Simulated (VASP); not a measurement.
# TiAs (P6_3/mmc) in VASP: single point with PBEsol

Aim: the single point of TiAs with PBEsol.

All numbers are computed with VASP 6.6.1; they aren't measurements. Logs are shortened: lines on timing, memory, paths and dates and some standing lists are left out, and cuts for length are marked.

## 1. The cell of the first run

Symmetry: P6_3/mmc, No. 194, hexagonal system. Conventional cell: a = 3.604 Å, b = 3.604 Å, c = 6.078 Å, α = 90.00°, β = 90.00°, γ = 120.00°. Within 3.4 Å of Ti (site symmetry -3m) lie 6 As at 2.58 Å and 2 Ti at 3.04 Å. As (site symmetry -6m2) has 6 Ti at 2.58 Å within 3.4 Å.

## 2. Single point, PBEsol

Input file POSCAR:

```
TiAs
1.0
    3.6036069882      0.0000000000      0.0000000000
   -1.8018034941      3.1208151970      0.0000000000
    0.0000000000      0.0000000000      6.0777132101
Ti As
2 2
Direct
    0.0000000000      0.0000000000      0.5000000000
    0.0000000000      0.0000000000      0.0000000000
    0.6666666667      0.3333333333      0.7500000000
    0.3333333333      0.6666666667      0.2500000000
```

Input file INCAR.step1:

```
  PREC = Accurate
  ENCUT = 520
  EDIFF = 1E-6
  ISMEAR = 0
  SIGMA = 0.1
  LREAL = False
  LASPH = True
  NELM = 100
  ALGO = Normal
  ISIF = 2
  LWAVE = False
  LCHARG = True
  LMAXMIX = 4
  GGA = PS
  NBANDS = 25
```

Input file KPOINTS.step1:

```
regular mesh
0
Gamma
  12 12 8
```

Input file INCAR.step2:

```
  PREC = Accurate
  ENCUT = 520
  EDIFF = 1E-6
  ISMEAR = -5
  SIGMA = 0.1
  LREAL = False
  LASPH = True
  NELM = 100
  ALGO = Normal
  ISIF = 2
  LWAVE = False
  LCHARG = False
  LMAXMIX = 4
  GGA = PS
  LORBIT = 10
  NBANDS = 25
  NEDOS = 2001
  ICHARG = 11
```

Input file KPOINTS.step2:

```
regular mesh
0
Gamma
  18 18 12
```

Potentials or basis: VASP PAW PBE potentials, release 64 (Ti_sv, As).

The run is started by

```bash
> cat potpaw_PBE.64/Ti_sv/POTCAR potpaw_PBE.64/As/POTCAR > POTCAR
> cp INCAR.step1 INCAR
> cp KPOINTS.step1 KPOINTS
> mpirun -np 1 vasp_std > vasp.out
> cp INCAR.step2 INCAR
> cp KPOINTS.step2 KPOINTS
> mpirun -np 1 vasp_std > vasp.out
```

OUTCAR:

```text
PREC = Accurate
   ENCUT = 520
   EDIFF = 1E-6
   ISMEAR = -5
   LREAL = False
   LASPH = True
   NELM = 100
   ISIF = 2
   GGA = PS
   LORBIT = 10
   ICHARG = 11

 ion  position               nearest neighbor table
   1  0.000  0.000  0.500-   3 2.58   4 2.58   4 2.58   3 2.58   3 2.58   4 2.58
   2  0.000  0.000  0.000-   3 2.58   4 2.58   4 2.58   3 2.58   3 2.58   4 2.58
   3  0.667  0.333  0.750-   1 2.58   2 2.58   1 2.58   2 2.58   1 2.58   2 2.58
   4  0.333  0.667  0.250-   1 2.58   2 2.58   1 2.58   2 2.58   1 2.58   2 2.58

  LATTYP: Found a hexagonal cell.
 ALAT       =     3.6036069882
 C/A-ratio  =     1.6865638317

  Lattice vectors:

 A1 = (   3.6036069882,   0.0000000000,   0.0000000000)
 A2 = (  -1.8018034941,   3.1208151970,   0.0000000000)
 A3 = (   0.0000000000,   0.0000000000,   6.0777132101)

Analysis of symmetry for initial positions (statically):
=====================================================================
 Subroutine PRICEL returns:
 Original cell was already a primitive cell.

 Routine SETGRP: Setting up the symmetry group for a
 hexagonal supercell.

 Subroutine GETGRP returns: Found 24 space group operations
 (whereof 12 operations were pure point group operations)
 out of a pool of 24 trial point group operations.

The static configuration has the point symmetry D_3d.
 The point group associated with its full space group is D_6h.

Analysis of symmetry for dynamics (positions and initial velocities):
=====================================================================
 Subroutine PRICEL returns:
 Original cell was already a primitive cell.

 Routine SETGRP: Setting up the symmetry group for a
 hexagonal supercell.

 Subroutine GETGRP returns: Found 24 space group operations
 (whereof 12 operations were pure point group operations)
 out of a pool of 24 trial point group operations.

The dynamic configuration has the point symmetry D_3d.
 The point group associated with its full space group is D_6h.

 Subroutine INISYM returns: Found 24 space group operations
 (whereof 12 operations are pure point group operations),
 and found     1 'primitive' translations

----------------------------------------------------------------------------------------

                                     Primitive cell

  volume of cell :      68.3511

  direct lattice vectors                    reciprocal lattice vectors
     3.603606988  0.000000000  0.000000000     0.277499739  0.160214549  0.000000000
    -1.801803494  3.120815197  0.000000000     0.000000000  0.320429098  0.000000000
     0.000000000  0.000000000  6.077713210     0.000000000  0.000000000  0.164535569

  length of vectors
     3.603606988  3.603606988  6.077713210     0.320429098  0.320429098  0.164535569

  position of ions in fractional coordinates (direct lattice)
     0.000000000  0.000000000  0.500000000
     0.000000000  0.000000000  0.000000000
     0.666666667  0.333333333  0.750000000
     0.333333333  0.666666667  0.250000000

  ion indices of the primitive-cell ions
   primitive index   ion index
                 1           1
                 2           2
                 3           3
                 4           4

----------------------------------------------------------------------------------------

 KPOINTS: regular mesh

Automatic generation of k-mesh.
 Grid dimensions read from file:
 generate k-points for:   18   18   12

 Generating k-lattice:

  Cartesian coordinates                     Fractional coordinates (reciprocal lattice)
     0.015416652  0.008900808  0.000000000     0.055555556 -0.000000000  0.000000000
     0.000000000  0.017801617  0.000000000     0.000000000  0.055555556  0.000000000
     0.000000000  0.000000000  0.013711297     0.000000000  0.000000000  0.083333333

  Length of vectors
     0.017801617  0.017801617  0.013711297

  Shift w.r.t. Gamma in fractional coordinates (k-lattice)
     0.000000000  0.000000000  0.000000000

 TETIRR: Found   3954 inequivalent tetrahedra from    23328

 Subroutine IBZKPT returns following result:
 ===========================================

 Found    259 irreducible k-points:

 Following reciprocal coordinates:
            Coordinates               Weight
  0.000000  0.000000  0.000000      1.000000
  0.055556  0.000000  0.000000      6.000000
  0.111111  0.000000  0.000000      6.000000
  0.166667  0.000000  0.000000      6.000000
  0.222222  0.000000  0.000000      6.000000
  0.277778  0.000000  0.000000      6.000000
[... 16 lines left out ...]
  0.333333  0.111111  0.000000     12.000000
  0.388889  0.111111  0.000000     12.000000
 [... further k-points ...]
   k-points           NKPTS =    259   k-points in BZ     NKDIM =    259   number of bands    NBANDS=     25
   number of dos      NEDOS =   2001   number of ions     NIONS =      4
   total plane-waves  NPLWV =  37632
   dimension x,y,z NGX =    28 NGY =   28 NGZ =   48
   dimension x,y,z NGXF=    56 NGYF=   56 NGZF=   96
   ions per type =               2   2
   NGX,Y,Z   is equivalent  to a cutoff of  12.92, 12.92, 13.13 a.u.
   NGXF,Y,Z  is equivalent  to a cutoff of  25.83, 25.83, 26.26 a.u.
 SYSTEM =  unknown system
   PREC   = accura    normal or accurate (medium, high low for compatibility)
   ISTART =      0    job   : 0-new  1-cont  2-samecut
   ICHARG =     11    charge: 1-file 2-atom 10-const
   ISPIN  =      1    spin polarized calculation?
   LNONCOLLINEAR =      F non collinear calculations
   LSORBIT =      F    spin-orbit coupling
   LASPH  =      T    aspherical Exc in radial PAW
   ENCUT  =  520.0 eV  38.22 Ry    6.18 a.u.   6.70  6.70 11.30*2*pi/ulx,y,z
   NELM   =    100;   NELMIN=  2; NELMDL=  0     # of ELM steps
   EDIFF  = 0.1E-05   stopping-criterion for ELM
   LREAL  =      F    real-space projection
   EDIFFG = 0.1E-04   stopping-criterion for IOM
   NSW    =      0    number of steps for IOM
   IBRION =     -1    ionic relax: 0-MD 1-quasi-New 2-CG
   NFREE  =      0    steps in history (QN), initial steepest desc. (CG)
   ISIF   =      2    stress and relaxation
   ISYM   =      2    0-nonsym 1-usesym 2-fastsym
   POTIM  = 0.5000    time-step for ionic-motion
   TEBEG  =    0.0;   TEEND  =   0.0 temperature during run
   PSTRESS=    0.0 pullay stress
   NELECT =      34.0000    total number of electrons
   NUPDOWN=      -1.0000    fix difference up-down
   EMIN   =  10.00;   EMAX   =-10.00  energy-range for DOS
   EFERMI =   0.00;   METHOD = LEGACY
   ISMEAR =    -5;   SIGMA  =   0.10  broadening in eV -4-tet -1-fermi 0-gaus
   EFERMI_NEDOS =   21; number of points for ismear=-14 and -15
   IALGO  =     38    algorithm
   IMIX   =      4    mixing-type and parameters
     AMIX     =   0.40;   BMIX     =  1.00
     AMIX_MAG =   1.60;   BMIX_MAG =  1.00
  volume/ion in A,a.u.               =      17.09       115.31
  Fermi-wavevector in a.u.,A,eV,Ry     =   1.297137  2.451234 22.892685  1.682565
  Thomas-Fermi vector in A             =   2.428549
   LORBIT       =     10    0 simple, 1 ext, 2 COOP (PROOUT), +10 PAW based schemes
   GGA     = PS    functional components
   LHFCALC =     F    Hartree Fock is set to
   AEXX    =    0.0000 exact exchange contribution
   IVDW    =     0    specifies the selected vdW correction
   LEPSILON=     F    determine dielectric tensor
   LRPA    =     F    only Hartree local field effects (RPA)
 non-spin polarized calculation
 Fermi weights with tetrahedron method with Bloechl corrections
  energy-cutoff  :      520.00
  volume of cell :       68.35
 maximum number of plane-waves:      1870
 NGX is ok and might be reduce to    28

 number of electron      33.9999995 magnetization

 Free energy of the ion-electron system (eV)
  ---------------------------------------------------
  ext. energy  EPLUGINS =         0.00000000
  ---------------------------------------------------
  free energy    TOTEN  =       -30.73915478 eV

  energy without entropy =      -30.73915478  energy(sigma->0) =      -30.73915478

 E-fermi :   7.8438     XC(G=0): -11.3865

 val. band max:        7.8584377117   @ k =   0.1667   0.0556   0.5000
 cond. band min:       7.8284790741   @ k =   0.0556   0.0556   0.2500
 fundamental gap:     -0.0299586376
 Fermi energy:         7.8438380226

 k-point     1 :       0.0000    0.0000    0.0000
  band No.  band energies     occupation
      1     -49.1735      2.00000
      2     -49.1473      2.00000
      3     -25.5870      2.00000
      4     -25.5870      2.00000
      5     -25.5754      2.00000
      6     -25.5583      2.00000
[... 17 lines left out ...]
     24      10.9031      0.00000
     25      12.4060      0.00000

 k-point     2 :       0.0556    0.0000    0.0000
  band No.  band energies     occupation
      1     -49.1733      2.00000
      2     -49.1471      2.00000
      3     -25.5896      2.00000
      4     -25.5876      2.00000
      5     -25.5747      2.00000
      6     -25.5604      2.00000
[... 17 lines left out ...]
     24      10.8977      0.00000
     25      12.3292      0.00000

 k-point     3 :       0.1111    0.0000    0.0000
  band No.  band energies     occupation
      1     -49.1728      2.00000
      2     -49.1466      2.00000
      3     -25.5969      2.00000
      4     -25.5893      2.00000
      5     -25.5728      2.00000
      6     -25.5666      2.00000
[... 552 lines left out ...]
 k-point    23 :       0.3333    0.1111    0.0000
  band No.  band energies     occupation
      1     -49.1675      2.00000
      2     -49.1417      2.00000
      3     -25.6593      2.00000
      4     -25.6190      2.00000
      5     -25.6101      2.00000
      6     -25.5768      2.00000
[... 17 lines left out ...]
     24      10.9398      0.00000
     25      12.1497      0.00000

 k-point    24 :       0.3889    0.1111    0.0000
  band No.  band energies     occupation
      1     -49.1670      2.00000
      2     -49.1412      2.00000
      3     -25.6656      2.00000
      4     -25.6242      2.00000
      5     -25.6123      2.00000
      6     -25.5786      2.00000
[... 17 lines left out ...]
     24      11.0788      0.00000
     25      12.0652      0.00000

 [... further k-points ...]

------------------------ aborting loop because EDIFF is reached ----------------------------------------

  FORCE on cell =-STRESS in cart. coord.  units (eV):
  Direction    XX          YY          ZZ          XY          YZ          ZX
  --------------------------------------------------------------------------------------
  -------------------------------------------------------------------------------------
  Total        0.0856952      0.0856952      0.0700694      0.0000000      0.0000000      0.0000000
  in kB        2.0087291      2.0087291      1.6424552      0.0000000      0.0000000      0.0000000
  external PRESSURE =       1.8866378 kB  Pullay stress =       0.0000000 kB

 VOLUME and BASIS-vectors are now :
 -----------------------------------------------------------------------------
  energy-cutoff  :      520.00
  volume of cell :       68.35
      direct lattice vectors                 reciprocal lattice vectors
     3.603606988  0.000000000  0.000000000     0.277499739  0.160214549  0.000000000
    -1.801803494  3.120815197  0.000000000     0.000000000  0.320429098  0.000000000
     0.000000000  0.000000000  6.077713210     0.000000000  0.000000000  0.164535569

 POSITION                                       TOTAL-FORCE (eV/Angst)
 -----------------------------------------------------------------------------------
      0.00000      0.00000      3.03886        -0.000000      0.000000      0.000000
      0.00000      0.00000      0.00000        -0.000000      0.000000      0.000000
      1.80180      1.04027      4.55828         0.000000      0.000000     -0.000000
     -0.00000      2.08054      1.51943        -0.000000      0.000000      0.000000
 -----------------------------------------------------------------------------------
    total drift:                               -0.000000      0.000000      0.000000

  FREE ENERGIE OF THE ION-ELECTRON SYSTEM (eV)
  ---------------------------------------------------
  free  energy   TOTEN  =       -30.7391547816 eV

  energy  without entropy=      -30.7391547816  energy(sigma->0) =      -30.73915478

 total charge

# of ion       s       p       d       tot
------------------------------------------
    1        2.173   6.145   1.962  10.280
    2        2.173   6.145   1.962  10.280
    3        1.209   1.655   0.051   2.915
    4        1.209   1.655   0.051   2.915
--------------------------------------------------
tot          6.765  15.600   4.026  26.391
```

Run time: 2.9 min. Hardware: 1 thread of AMD EPYC 9R45 (Zen 5), shared host; peak memory 0.45 GiB.

Results:

```yaml
Valence_electrons_inside_the_program's_atomic_spheres: Ti 10.28; As 2.92
```

Levels at points of the mesh, in eV from the Fermi level:
```csv
k point,band 14,band 15,band 16,band 17,band 18,band 19,band 20,band 21
"(0.00, 0.00, 0.00)",-1.39,-0.12,-0.12,-0.04,-0.04,0.70,1.09,1.09
"(0.50, 0.00, 0.00)",-3.05,-2.88,-1.55,-1.23,0.43,1.09,1.24,1.55
"(0.00, 0.00, 0.50)",-1.89,-1.89,-1.89,0.46,0.46,0.46,0.46,1.11
"(0.50, 0.00, 0.50)",-2.69,-2.24,-2.24,-0.39,-0.39,1.37,1.37,1.75
```

Caveat: the PAW data sets were made with another functional, which shifts forces and pressure a little.
